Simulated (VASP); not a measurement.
# BeB2 (P6/mmm) in VASP: further runs

The runs below take BeB2 through single point, with BLYP, PBEsol, LDA.

Program: VASP 6.6.1. These are calculated values, not measurements. Logs are shortened: lines on timing, memory, paths and dates and some standing lists are left out, and cuts for length are marked.

### Step 1. Starting point

Symmetry: P6/mmm, No. 191, hexagonal system. Conventional cell: a = 2.930 Å, b = 2.930 Å, c = 2.877 Å, α = 90.00°, β = 90.00°, γ = 120.00°. Around Be (site symmetry 6/mmm) lie 12 B at 2.22 Å. B (site symmetry -6m2) is surrounded by 3 B at 1.69 Å.

The cell comes from a database or a generator and needn't be the stable form of this composition.

### Step 2. Single point, BLYP

Contents of INCAR:

```
PREC     = Accurate       # precision mode
ENCUT    = 520            # plane-wave cutoff, eV
EDIFF    = 1E-7           # SCF threshold, eV
ISMEAR   = 1              # smearing method
SIGMA    = 0.05           # smearing width, eV
LREAL    = F              # projectors in reciprocal space
LASPH    = T              # aspherical terms in the spheres
NELM     = 60             # most SCF steps
ALGO     = Normal         # electronic algorithm
ISIF     = 2              # what is computed and relaxed
LWAVE    = F              # write WAVECAR
LCHARG   = F              # write CHGCAR
GGA      = B5             # functional
ALDAX    = 1.0          
AGGAX    = 1.0          
AGGAC    = 1.0          
ALDAC    = 0.0          
NBANDS   = 11             # bands
```

Contents of KPOINTS:

```
regular mesh
0
Gamma
  13 13 12
```

Contents of POSCAR:

```
BeB2
1.0
    2.9296900000      0.0000000000      0.0000000000
   -1.4648450000      2.5371860000      0.0000000000
    0.0000000000      0.0000000000      2.8773350000
Be B
1 2
Direct
    0.0000000000      0.0000000000      0.0000000000
    0.3333333333      0.6666666667      0.5000000000
    0.6666666667      0.3333333333      0.5000000000
```

Potentials or basis: VASP PAW PBE potentials, release 64 (Be, B).

Run with:

```console
> cat potpaw_PBE.64/Be/POTCAR potpaw_PBE.64/B/POTCAR > POTCAR
> mpirun -np 1 vasp_std > vasp.out
```

OUTCAR:

```text
PREC = Accurate
   ENCUT = 520
   EDIFF = 1E-7
   ISMEAR = 1
   LREAL = F
   LASPH = T
   NELM = 60
   ISIF = 2
   GGA = B5

 ion  position               nearest neighbor table
   1  0.000  0.000  0.000-   2 2.22   3 2.22   2 2.22   3 2.22   3 2.22   3 2.22   2 2.22   2 2.22
                             3 2.22   3 2.22   2 2.22   2 2.22
   2  0.333  0.667  0.500-   3 1.69   3 1.69   3 1.69   1 2.22   1 2.22   1 2.22   1 2.22   1 2.22
                             1 2.22
   3  0.667  0.333  0.500-   2 1.69   2 1.69   2 1.69   1 2.22   1 2.22   1 2.22   1 2.22   1 2.22
                             1 2.22

  LATTYP: Found a hexagonal cell.
 ALAT       =     2.9296900000
 C/A-ratio  =     0.9821295086

  Lattice vectors:

 A1 = (   2.9296900000,   0.0000000000,   0.0000000000)
 A2 = (  -1.4648450000,   2.5371860000,   0.0000000000)
 A3 = (   0.0000000000,   0.0000000000,   2.8773350000)

Analysis of symmetry for initial positions (statically):
=====================================================================
 Subroutine PRICEL returns:
 Original cell was already a primitive cell.

 Routine SETGRP: Setting up the symmetry group for a
 hexagonal supercell.

 Subroutine GETGRP returns: Found 24 space group operations
 (whereof 24 operations were pure point group operations)
 out of a pool of 24 trial point group operations.

The static configuration has the point symmetry D_6h.

Analysis of symmetry for dynamics (positions and initial velocities):
=====================================================================
 Subroutine PRICEL returns:
 Original cell was already a primitive cell.

 Routine SETGRP: Setting up the symmetry group for a
 hexagonal supercell.

 Subroutine GETGRP returns: Found 24 space group operations
 (whereof 24 operations were pure point group operations)
 out of a pool of 24 trial point group operations.

The dynamic configuration has the point symmetry D_6h.

 Subroutine INISYM returns: Found 24 space group operations
 (whereof 24 operations are pure point group operations),
 and found     1 'primitive' translations

----------------------------------------------------------------------------------------

                                     Primitive cell

  volume of cell :      21.3877

  direct lattice vectors                    reciprocal lattice vectors
     2.929690000  0.000000000  0.000000000     0.341333042  0.197068721  0.000000000
    -1.464845000  2.537186000  0.000000000     0.000000000  0.394137442  0.000000000
     0.000000000  0.000000000  2.877335000     0.000000000  0.000000000  0.347543821

  length of vectors
     2.929690000  2.929690030  2.877335000     0.394137446  0.394137442  0.347543821

  position of ions in fractional coordinates (direct lattice)
     0.000000000  0.000000000  0.000000000
     0.333333333  0.666666667  0.500000000
     0.666666667  0.333333333  0.500000000

  ion indices of the primitive-cell ions
   primitive index   ion index
                 1           1
                 2           2
                 3           3

----------------------------------------------------------------------------------------

 KPOINTS: regular mesh

Automatic generation of k-mesh.
 Grid dimensions read from file:
 generate k-points for:   13   13   12

 Generating k-lattice:

  Cartesian coordinates                     Fractional coordinates (reciprocal lattice)
     0.026256388  0.015159132  0.000000000     0.076923077 -0.000000000  0.000000000
     0.000000000  0.030318265  0.000000000     0.000000000  0.076923077  0.000000000
     0.000000000  0.000000000  0.028961985     0.000000000  0.000000000  0.083333333

  Length of vectors
     0.030318265  0.030318265  0.028961985

  Shift w.r.t. Gamma in fractional coordinates (k-lattice)
     0.000000000  0.000000000  0.000000000

 Subroutine IBZKPT returns following result:
 ===========================================

 Found    147 irreducible k-points:

 Following reciprocal coordinates:
            Coordinates               Weight
  0.000000  0.000000  0.000000      1.000000
  0.076923  0.000000  0.000000      6.000000
  0.153846  0.000000  0.000000      6.000000
  0.230769  0.000000  0.000000      6.000000
  0.307692  0.000000  0.000000      6.000000
  0.384615  0.000000  0.000000      6.000000
[... 16 lines left out ...]
  0.076923  0.000000  0.083333     12.000000
  0.153846  0.000000  0.083333     12.000000
 [... further k-points ...]
   k-points           NKPTS =    147   k-points in BZ     NKDIM =    147   number of bands    NBANDS=     11
   number of dos      NEDOS =    301   number of ions     NIONS =      3
   total plane-waves  NPLWV =  13824
   dimension x,y,z NGX =    24 NGY =   24 NGZ =   24
   dimension x,y,z NGXF=    48 NGYF=   48 NGZF=   48
   ions per type =               1   2
   NGX,Y,Z   is equivalent  to a cutoff of  13.62, 13.62, 13.87 a.u.
   NGXF,Y,Z  is equivalent  to a cutoff of  27.24, 27.24, 27.73 a.u.
 SYSTEM =  unknown system
   PREC   = accura    normal or accurate (medium, high low for compatibility)
   ISTART =      0    job   : 0-new  1-cont  2-samecut
   ICHARG =      2    charge: 1-file 2-atom 10-const
   ISPIN  =      1    spin polarized calculation?
   LNONCOLLINEAR =      F non collinear calculations
   LSORBIT =      F    spin-orbit coupling
   LASPH  =      T    aspherical Exc in radial PAW
   ENCUT  =  520.0 eV  38.22 Ry    6.18 a.u.   5.45  5.45  5.35*2*pi/ulx,y,z
   NELM   =     60;   NELMIN=  2; NELMDL= -5     # of ELM steps
   EDIFF  = 0.1E-06   stopping-criterion for ELM
   LREAL  =      F    real-space projection
   EDIFFG = 0.1E-05   stopping-criterion for IOM
   NSW    =      0    number of steps for IOM
   IBRION =     -1    ionic relax: 0-MD 1-quasi-New 2-CG
   NFREE  =      0    steps in history (QN), initial steepest desc. (CG)
   ISIF   =      2    stress and relaxation
   ISYM   =      2    0-nonsym 1-usesym 2-fastsym
   POTIM  = 0.5000    time-step for ionic-motion
   TEBEG  =    0.0;   TEEND  =   0.0 temperature during run
   PSTRESS=    0.0 pullay stress
   NELECT =       8.0000    total number of electrons
   NUPDOWN=      -1.0000    fix difference up-down
   EMIN   =  10.00;   EMAX   =-10.00  energy-range for DOS
   EFERMI =   0.00;   METHOD = LEGACY
   ISMEAR =     1;   SIGMA  =   0.05  broadening in eV -4-tet -1-fermi 0-gaus
   EFERMI_NEDOS =   21; number of points for ismear=-14 and -15
   IALGO  =     38    algorithm
   IMIX   =      4    mixing-type and parameters
     AMIX     =   0.40;   BMIX     =  1.00
     AMIX_MAG =   1.60;   BMIX_MAG =  1.00
  volume/ion in A,a.u.               =       7.13        48.11
  Fermi-wavevector in a.u.,A,eV,Ry     =   1.179551  2.229028 18.930335  1.391340
  Thomas-Fermi vector in A             =   2.315860
   LORBIT       =      0    0 simple, 1 ext, 2 COOP (PROOUT), +10 PAW based schemes
   GGA     = B5    functional components
   LHFCALC =     F    Hartree Fock is set to
   AEXX    =    0.0000 exact exchange contribution
   IVDW    =     0    specifies the selected vdW correction
   LEPSILON=     F    determine dielectric tensor
   LRPA    =     F    only Hartree local field effects (RPA)
 non-spin polarized calculation
 Methfessel and Paxton  Order N= 1 SIGMA  =   0.05
  energy-cutoff  :      520.00
  volume of cell :       21.39
 maximum number of plane-waves:       599
 NGX is ok and might be reduce to    24
   NGX = 11   NGY = 11   NGZ = 11

 number of electron       8.0000000 magnetization

 Free energy of the ion-electron system (eV)
  ---------------------------------------------------
  ext. energy  EPLUGINS =         0.00000000
  ---------------------------------------------------
  free energy    TOTEN  =       -14.84789315 eV

  energy without entropy =      -14.84777634  energy(sigma->0) =      -14.84785421

 E-fermi :   7.4378     XC(G=0): -10.8944

 val. band max:        7.4364886333   @ k =   0.3846   0.1538   0.1667
 cond. band min:       7.4618365404   @ k =   0.0769   0.0000   0.3333
 fundamental gap:      0.0253479072
 Fermi energy:         7.4378013264

 k-point     1 :       0.0000    0.0000    0.0000
  band No.  band energies     occupation
      1      -6.9087      2.00000
      2       5.1767      2.00000
      3       7.2158      2.00000
      4       7.2158      2.00000
      5      11.1540      0.00000
      6      11.1540      0.00000
      7      13.1185      0.00000
      8      16.9971      0.00000
      9      19.7426      0.00000
     10      20.4829      0.00000
     11      22.5394      0.00000

 k-point     2 :       0.0769    0.0000    0.0000
  band No.  band energies     occupation
      1      -6.8045      2.00000
      2       5.3047      2.00000
      3       6.4990      2.00000
      4       6.7601      2.00000
      5      11.3229      0.00000
      6      11.8083      0.00000
      7      13.3148      0.00000
      8      17.2021      0.00000
      9      19.3946      0.00000
     10      20.8524      0.00000
     11      22.1346      0.00000

 k-point     3 :       0.1538    0.0000    0.0000
  band No.  band energies     occupation
      1      -6.4921      2.00000
      2       4.9393      2.00000
      3       5.6879      2.00000
      4       5.8801      2.00000
      5      11.4940      0.00000
      6      13.2613      0.00000
      7      13.7199      0.00000
      8      17.6897      0.00000
      9      18.4106      0.00000
     10      21.1437      0.00000
     11      21.6913      0.00000
[... 267 lines left out ...]
 k-point    23 :       0.0769    0.0000    0.0833
  band No.  band energies     occupation
      1      -6.7147      2.00000
      2       4.6698      2.00000
      3       6.5617      2.00000
      4       6.8170      2.00000
      5      11.4778      0.00000
      6      11.9106      0.00000
      7      14.0774      0.00000
      8      17.0244      0.00000
      9      19.5341      0.00000
     10      20.5463      0.00000
     11      22.2964      0.00000

 k-point    24 :       0.1538    0.0000    0.0833
  band No.  band energies     occupation
      1      -6.4023      2.00000
      2       4.8585      2.00000
      3       5.1973      2.00000
      4       5.9478      2.00000
      5      11.7158      0.00000
      6      13.3343      0.00000
      7      14.3935      0.00000
      8      16.9680      0.00000
      9      19.0076      0.00000
     10      20.3476      0.00000
     11      22.4105      0.00000

 [... further k-points ...]
[... 5 lines left out ...]
  --------------------------------------------------------------------------------------
  -------------------------------------------------------------------------------------
  Total       -0.0065557     -0.0065557      0.9973686      0.0000000      0.0000000      0.0000000
  in kB       -0.4910962     -0.4910962     74.7139806      0.0000000      0.0000000      0.0000000
  external PRESSURE =      24.5772627 kB  Pullay stress =       0.0000000 kB

 VOLUME and BASIS-vectors are now :
 -----------------------------------------------------------------------------
  energy-cutoff  :      520.00
  volume of cell :       21.39
      direct lattice vectors                 reciprocal lattice vectors
     2.929690000  0.000000000  0.000000000     0.341333042  0.197068721  0.000000000
    -1.464845000  2.537186000  0.000000000     0.000000000  0.394137442  0.000000000
     0.000000000  0.000000000  2.877335000     0.000000000  0.000000000  0.347543821

 POSITION                                       TOTAL-FORCE (eV/Angst)
 -----------------------------------------------------------------------------------
      0.00000      0.00000      0.00000        -0.000000      0.000000      0.000000
     -0.00000      1.69146      1.43867         0.000000      0.000000      0.000000
      1.46485      0.84573      1.43867        -0.000000     -0.000000      0.000000
 -----------------------------------------------------------------------------------
    total drift:                               -0.000000      0.000000      0.000000

  FREE ENERGIE OF THE ION-ELECTRON SYSTEM (eV)
  ---------------------------------------------------
  free  energy   TOTEN  =       -14.8478931465 eV

  energy  without entropy=      -14.8477763442  energy(sigma->0) =      -14.84785421
```

Run time: 14 s. Hardware: 1 thread of Intel Xeon 6975P-C (Granite Rapids), shared host; peak memory 0.15 GiB.

Results:

```yaml
Free_energy: -14.8479 eV
Pressure: 2.5 GPa
Band_gap_on_the_k_mesh: none (metal or under the smearing width)
```

Stress tensor (GPa, compression positive):
```
-0.05  0.00  0.00
 0.00 -0.05  0.00
 0.00  0.00  7.47
```

Caveat: the PAW data sets were made with another functional, which shifts forces and pressure a little.

(Part 1 of 2 ends here.)
